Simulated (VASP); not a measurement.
Here is a VASP 6.6.1 calculation.

INCAR

```
PREC = Accurate ; ENCUT = 520
EDIFF = 1E-6 ; ISMEAR = 0
SIGMA = 0.15 ; LREAL = False
LASPH = True ; NELM = 100
ALGO = Fast ; ISIF = 2
LWAVE = False ; LCHARG = False
GGA = CA ; NBANDS = 16
```

The input KPOINTS:

```
regular mesh
0
Gamma
  16 16 12
```

POSCAR

```
LiBi
1.0
    3.3205900300      0.0000000000      0.0000000000
    0.0000000000      3.3205900300      0.0000000000
    0.0000000000      0.0000000000      4.3197881600
Li Bi
1 1
Direct
    0.5000000000      0.5000000000      0.5000000000
    0.0000000000      0.0000000000      0.0000000000
```

Potentials or basis: VASP PAW LDA potentials, release 64 (Li_sv, Bi_d).

Command:

```bash
$ cat potpaw_LDA.64/Li_sv/POTCAR potpaw_LDA.64/Bi_d/POTCAR > POTCAR
$ mpirun -np 1 vasp_std > vasp.out
```

Question: Predict the band gap on the k mesh.

Answer: None (metal or under the smearing width).

Caveat: spin-orbit coupling is left out, which moves the levels of the heavy elements.

The LDA single point behind this (2 atoms in its input) took 1.9 min of wall time on one MPI rank of Intel Xeon 6975P-C (Granite Rapids). The host was shared, so the time is rough.
